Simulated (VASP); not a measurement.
# LaCu2 (P6/mmm) in VASP: a series of runs, part 2 of 2

VASP 6.6.1. The steps go on from the part before.

### Step 4. Single point, r2SCAN

This run uses another cell than the first one, of 16.48 Å³/atom, 1.135 times its volume.

The input, POSCAR:

```
LaCu2
1.0
    4.2536122704      0.0000000000      0.0000000000
   -2.1268061352      3.6837362840      0.0000000000
    0.0000000000      0.0000000000      3.1551976013
La Cu
1 2
Direct
    0.0000000000      0.0000000000      0.0000000000
    0.3333333333      0.6666666667      0.5000000000
    0.6666666667      0.3333333333      0.5000000000
```

The input, INCAR.step1:

```
SYSTEM = LaCu2
PREC     = Accurate       ! precision mode
ENCUT    = 520            ! plane-wave cutoff, eV
ISMEAR   = -1             ! smearing method
SIGMA    = 0.15           ! smearing width, eV
LREAL    = .FALSE.        ! projectors in reciprocal space
LASPH    = .TRUE.         ! aspherical terms in the spheres
NELM     = 100            ! most SCF steps
NBANDS   = 24             ! bands
GGA      = PE             ! functional
ALGO     = Normal         ! electronic algorithm
EDIFF    = 1E-4           ! SCF threshold, eV
LWAVE    = .TRUE.         ! write WAVECAR
LCHARG   = .FALSE.        ! write CHGCAR
```

The input, INCAR.step2:

```
SYSTEM = LaCu2
PREC     = Accurate       ! precision mode
ENCUT    = 520            ! plane-wave cutoff, eV
EDIFF    = 1E-6           ! SCF threshold, eV
ISMEAR   = -1             ! smearing method
SIGMA    = 0.15           ! smearing width, eV
LREAL    = .FALSE.        ! projectors in reciprocal space
LASPH    = .TRUE.         ! aspherical terms in the spheres
NELM     = 100            ! most SCF steps
ALGO     = Normal         ! electronic algorithm
ISIF     = 2              ! what is computed and relaxed
LWAVE    = .FALSE.        ! write WAVECAR
LCHARG   = .FALSE.        ! write CHGCAR
METAGGA  = R2SCAN         ! meta-GGA
LMIXTAU  = .TRUE.       
NBANDS   = 24             ! bands
ISTART   = 1
```

The input, KPOINTS:

```
Automatic mesh
0
G
  9 9 9
  0 0 0
```

Potentials or basis: VASP PAW PBE potentials, release 64 (La, Cu).

The run is started by

```sh
$ cat potpaw_PBE.64/La/POTCAR potpaw_PBE.64/Cu/POTCAR > POTCAR
$ cp INCAR.step1 INCAR
$ mpirun -np 1 vasp_std > vasp.out
$ cp INCAR.step2 INCAR
$ mpirun -np 1 vasp_std > vasp.out
```

OUTCAR:

```text
SYSTEM = LaCu2
   PREC = Accurate
   ENCUT = 520
   EDIFF = 1E-6
   ISMEAR = -1
   LREAL = .FALSE.
   LASPH = .TRUE.
   NELM = 100
   ISIF = 2
   METAGGA = R2SCAN
   ISTART = 1

 ion  position               nearest neighbor table
   1  0.000  0.000  0.000-   2 2.92   3 2.92   2 2.92   3 2.92   2 2.92   2 2.92   3 2.92   3 2.92
                             3 2.92   3 2.92   2 2.92   2 2.92
   2  0.333  0.667  0.500-   3 2.46   3 2.46   3 2.46   1 2.92   1 2.92   1 2.92   1 2.92   1 2.92
                             1 2.92
[... 842 lines left out ...]
     24      13.6141      0.00000

 [... further k-points ...]
[... 5 lines left out ...]
  --------------------------------------------------------------------------------------
  -------------------------------------------------------------------------------------
  Total        6.1947613      6.1947613      6.1713100      0.0000000      0.0000000      0.0000000
  in kB      200.7530563    200.7530563    199.9930727      0.0000000      0.0000000      0.0000000
  external PRESSURE =     200.4997284 kB  Pullay stress =       0.0000000 kB

 VOLUME and BASIS-vectors are now :
 -----------------------------------------------------------------------------
  energy-cutoff  :      520.00
  volume of cell :       49.44
      direct lattice vectors                 reciprocal lattice vectors
     4.253612270  0.000000000  0.000000000     0.235094300  0.135731758  0.000000000
    -2.126806135  3.683736284  0.000000000     0.000000000  0.271463515  0.000000000
     0.000000000  0.000000000  3.155197601     0.000000000  0.000000000  0.316937361

 POSITION                                       TOTAL-FORCE (eV/Angst)
 -----------------------------------------------------------------------------------
      0.00000      0.00000      0.00000        -0.000000      0.000000      0.000000
     -0.00000      2.45582      1.57760        -0.000000      0.000000      0.000000
      2.12681      1.22791      1.57760         0.000000     -0.000000     -0.000000
 -----------------------------------------------------------------------------------
    total drift:                                0.000000      0.000000      0.000000

  FREE ENERGIE OF THE ION-ELECTRON SYSTEM (eV)
  ---------------------------------------------------
  free  energy   TOTEN  =       -51.3488178949 eV

  energy  without entropy=      -51.2136722826  energy(sigma->0) =      -51.28124509
```

Run time: 1.8 min. Hardware: 1 thread of Intel Xeon 6975P-C (Granite Rapids), shared host; peak memory 0.24 GiB.

What came out:

```yaml
Free_energy: -51.3488 eV
Pressure: 20.0 GPa
```

Stress tensor (GPa, compression positive):
```
20.08  0.00  0.00
 0.00 20.08  0.00
 0.00  0.00 20.00
```

Caveat: the PAW data sets were made with another functional, which shifts forces and pressure a little; spin-orbit coupling is left out, which moves the levels of the heavy elements.

### Step 5. Single point, r2SCAN

This run uses another cell than the first one, of 18.34 Å³/atom, 1.263 times its volume.

The input, POSCAR:

```
LaCu2
1.0
    4.2203853665      0.0000000000      0.0000000000
   -2.1101926833      3.6549609412      0.0000000000
    0.0000000000      0.0000000000      3.5663394856
La Cu
1 2
Direct
    0.0000000000      0.0000000000      0.0000000000
    0.3333333333      0.6666666667      0.5000000000
    0.6666666667      0.3333333333      0.5000000000
```

The input, INCAR.step1:

```
SYSTEM = LaCu2
ALGO = Normal ; EDIFF = 1E-4
ENCUT = 520 ; GGA = PE
ISMEAR = -1 ; LASPH = .TRUE.
LCHARG = .FALSE. ; LREAL = .FALSE.
LWAVE = .TRUE. ; NBANDS = 24
NELM = 60 ; PREC = Accurate
SIGMA = 0.15
```

The input, INCAR.step2:

```
SYSTEM = LaCu2
ALGO = Normal ; EDIFF = 1E-6
ENCUT = 520 ; ISIF = 2
ISMEAR = -1 ; ISTART = 1
LASPH = .TRUE. ; LCHARG = .FALSE.
LMIXTAU = .TRUE. ; LREAL = .FALSE.
LWAVE = .FALSE. ; METAGGA = R2SCAN
NBANDS = 24 ; NELM = 60
PREC = Accurate ; SIGMA = 0.15
```

The input, KPOINTS:

```
k-points
0
G
  9 9 9
  0 0 0
```

The run is started by

```sh
$ cat potpaw_PBE.64/La/POTCAR potpaw_PBE.64/Cu/POTCAR > POTCAR
$ cp INCAR.step1 INCAR
$ mpirun -np 1 vasp_std > vasp.out
$ cp INCAR.step2 INCAR
$ mpirun -np 1 vasp_std > vasp.out
```

Run time: 2.4 min. Hardware: 1 thread of Intel Xeon 6975P-C (Granite Rapids), shared host; peak memory 0.24 GiB.

It converged, with:

```
Free energy : -51.8659 eV
Pressure    : 10.0 GPa
```

Stress tensor (GPa, compression positive):
```
10.10  0.00  0.00
 0.00 10.10  0.00
 0.00  0.00  9.88
```

Levels at points of the mesh, in eV from the Fermi level:
| k point | band 14 | band 15 | band 16 | band 17 | band 18 | band 19 |
| --- | --- | --- | --- | --- | --- | --- |
| (0.00, 0.00, 0.00) | -3.08 | -3.08 | -0.02 | -0.02 | 0.61 | 2.14 |

Caveat: the PAW data sets were made with another functional, which shifts forces and pressure a little; spin-orbit coupling is left out, which moves the levels of the heavy elements.

### Step 6. Single point, r2SCAN

This run uses another cell than the first one, of 20.66 Å³/atom, 1.423 times its volume.

The input, POSCAR:

```
LaCu2
1.0
    4.3021577195      0.0000000000      0.0000000000
   -2.1510788597      3.7257778762      0.0000000000
    0.0000000000      0.0000000000      3.8667866235
La Cu
1 2
Direct
    0.0000000000      0.0000000000      0.0000000000
    0.3333333333      0.6666666667      0.5000000000
    0.6666666667      0.3333333333      0.5000000000
```

The input, INCAR.step1:

```
SYSTEM = LaCu2
PREC = Accurate ; ENCUT = 520
ISMEAR = -1 ; SIGMA = 0.15
LREAL = .False. ; LASPH = .True.
NELM = 60 ; NBANDS = 24
GGA = PE ; ALGO = Normal
EDIFF = 1E-4 ; LWAVE = .True.
LCHARG = .False.
```

The input, INCAR.step2:

```
SYSTEM = LaCu2
PREC = Accurate ; ENCUT = 520
EDIFF = 1E-7 ; ISMEAR = -1
SIGMA = 0.15 ; LREAL = .False.
LASPH = .True. ; NELM = 60
ALGO = Normal ; ISIF = 2
LWAVE = .False. ; LCHARG = .False.
METAGGA = R2SCAN ; LMIXTAU = .True.
NBANDS = 24 ; ISTART = 1
```

The input, KPOINTS:

```
Automatic mesh
0
Gamma
  9 9 9
  0 0 0
```

Potentials or basis: VASP PAW PBE potentials, release 64 (La, Cu).

The run is started by

```sh
$ cat potpaw_PBE.64/La/POTCAR potpaw_PBE.64/Cu/POTCAR > POTCAR
$ cp INCAR.step1 INCAR
$ mpirun -np 1 vasp_std > vasp.out
$ cp INCAR.step2 INCAR
$ mpirun -np 1 vasp_std > vasp.out
```

Run time: 2.7 min. Hardware: 1 thread of Intel Xeon 6975P-C (Granite Rapids), shared host; peak memory 0.25 GiB.

It converged, with:

| Quantity | Value |
| --- | --- |
| Free energy | -52.0702 eV |
| Pressure | 0.1 GPa |

Stress tensor (GPa, compression positive):
```
0.16 0.00 0.00
0.00 0.16 0.00
0.00 0.00 0.01
```

Levels at points of the mesh, in eV from the Fermi level:
```tsv
k point	band 14	band 15	band 16	band 17	band 18	band 19
(0.00, 0.00, 0.00)	-2.87	-2.87	0.29	0.29	0.67	1.90
```

Caveat: the PAW data sets were made with another functional, which shifts forces and pressure a little; spin-orbit coupling is left out, which moves the levels of the heavy elements.

### Step 7. The runs side by side

```tsv
cell	gap on the mesh (eV)	pressure (GPa)
a = 4.202, b = 4.202, c = 2.848 Å, angles 90.0, 90.0, 120.0°, 3 atoms	none	40.0
a = 4.236, b = 4.236, c = 2.957 Å, angles 90.0, 90.0, 120.0°, 3 atoms	none	30.0
a = 4.254, b = 4.254, c = 3.155 Å, angles 90.0, 90.0, 120.0°, 3 atoms	none	20.0
a = 4.220, b = 4.220, c = 3.566 Å, angles 90.0, 90.0, 120.0°, 3 atoms	none	10.0
a = 4.302, b = 4.302, c = 3.867 Å, angles 90.0, 90.0, 120.0°, 3 atoms	none	0.1
```

Alike in all rows: task single point; level r2SCAN; potentials or basis VASP PAW PBE potentials, release 64 (La, Cu); no spin polarisation; k mesh 9 × 9 × 9; cutoff (eV) 520; smearing fermi-dirac 0.15 eV.

Caveats: the PAW data sets were made with another functional, which shifts forces and pressure a little; spin-orbit coupling is left out, which moves the levels of the heavy elements.

Absolute energies hang on the potentials; compare differences alone.
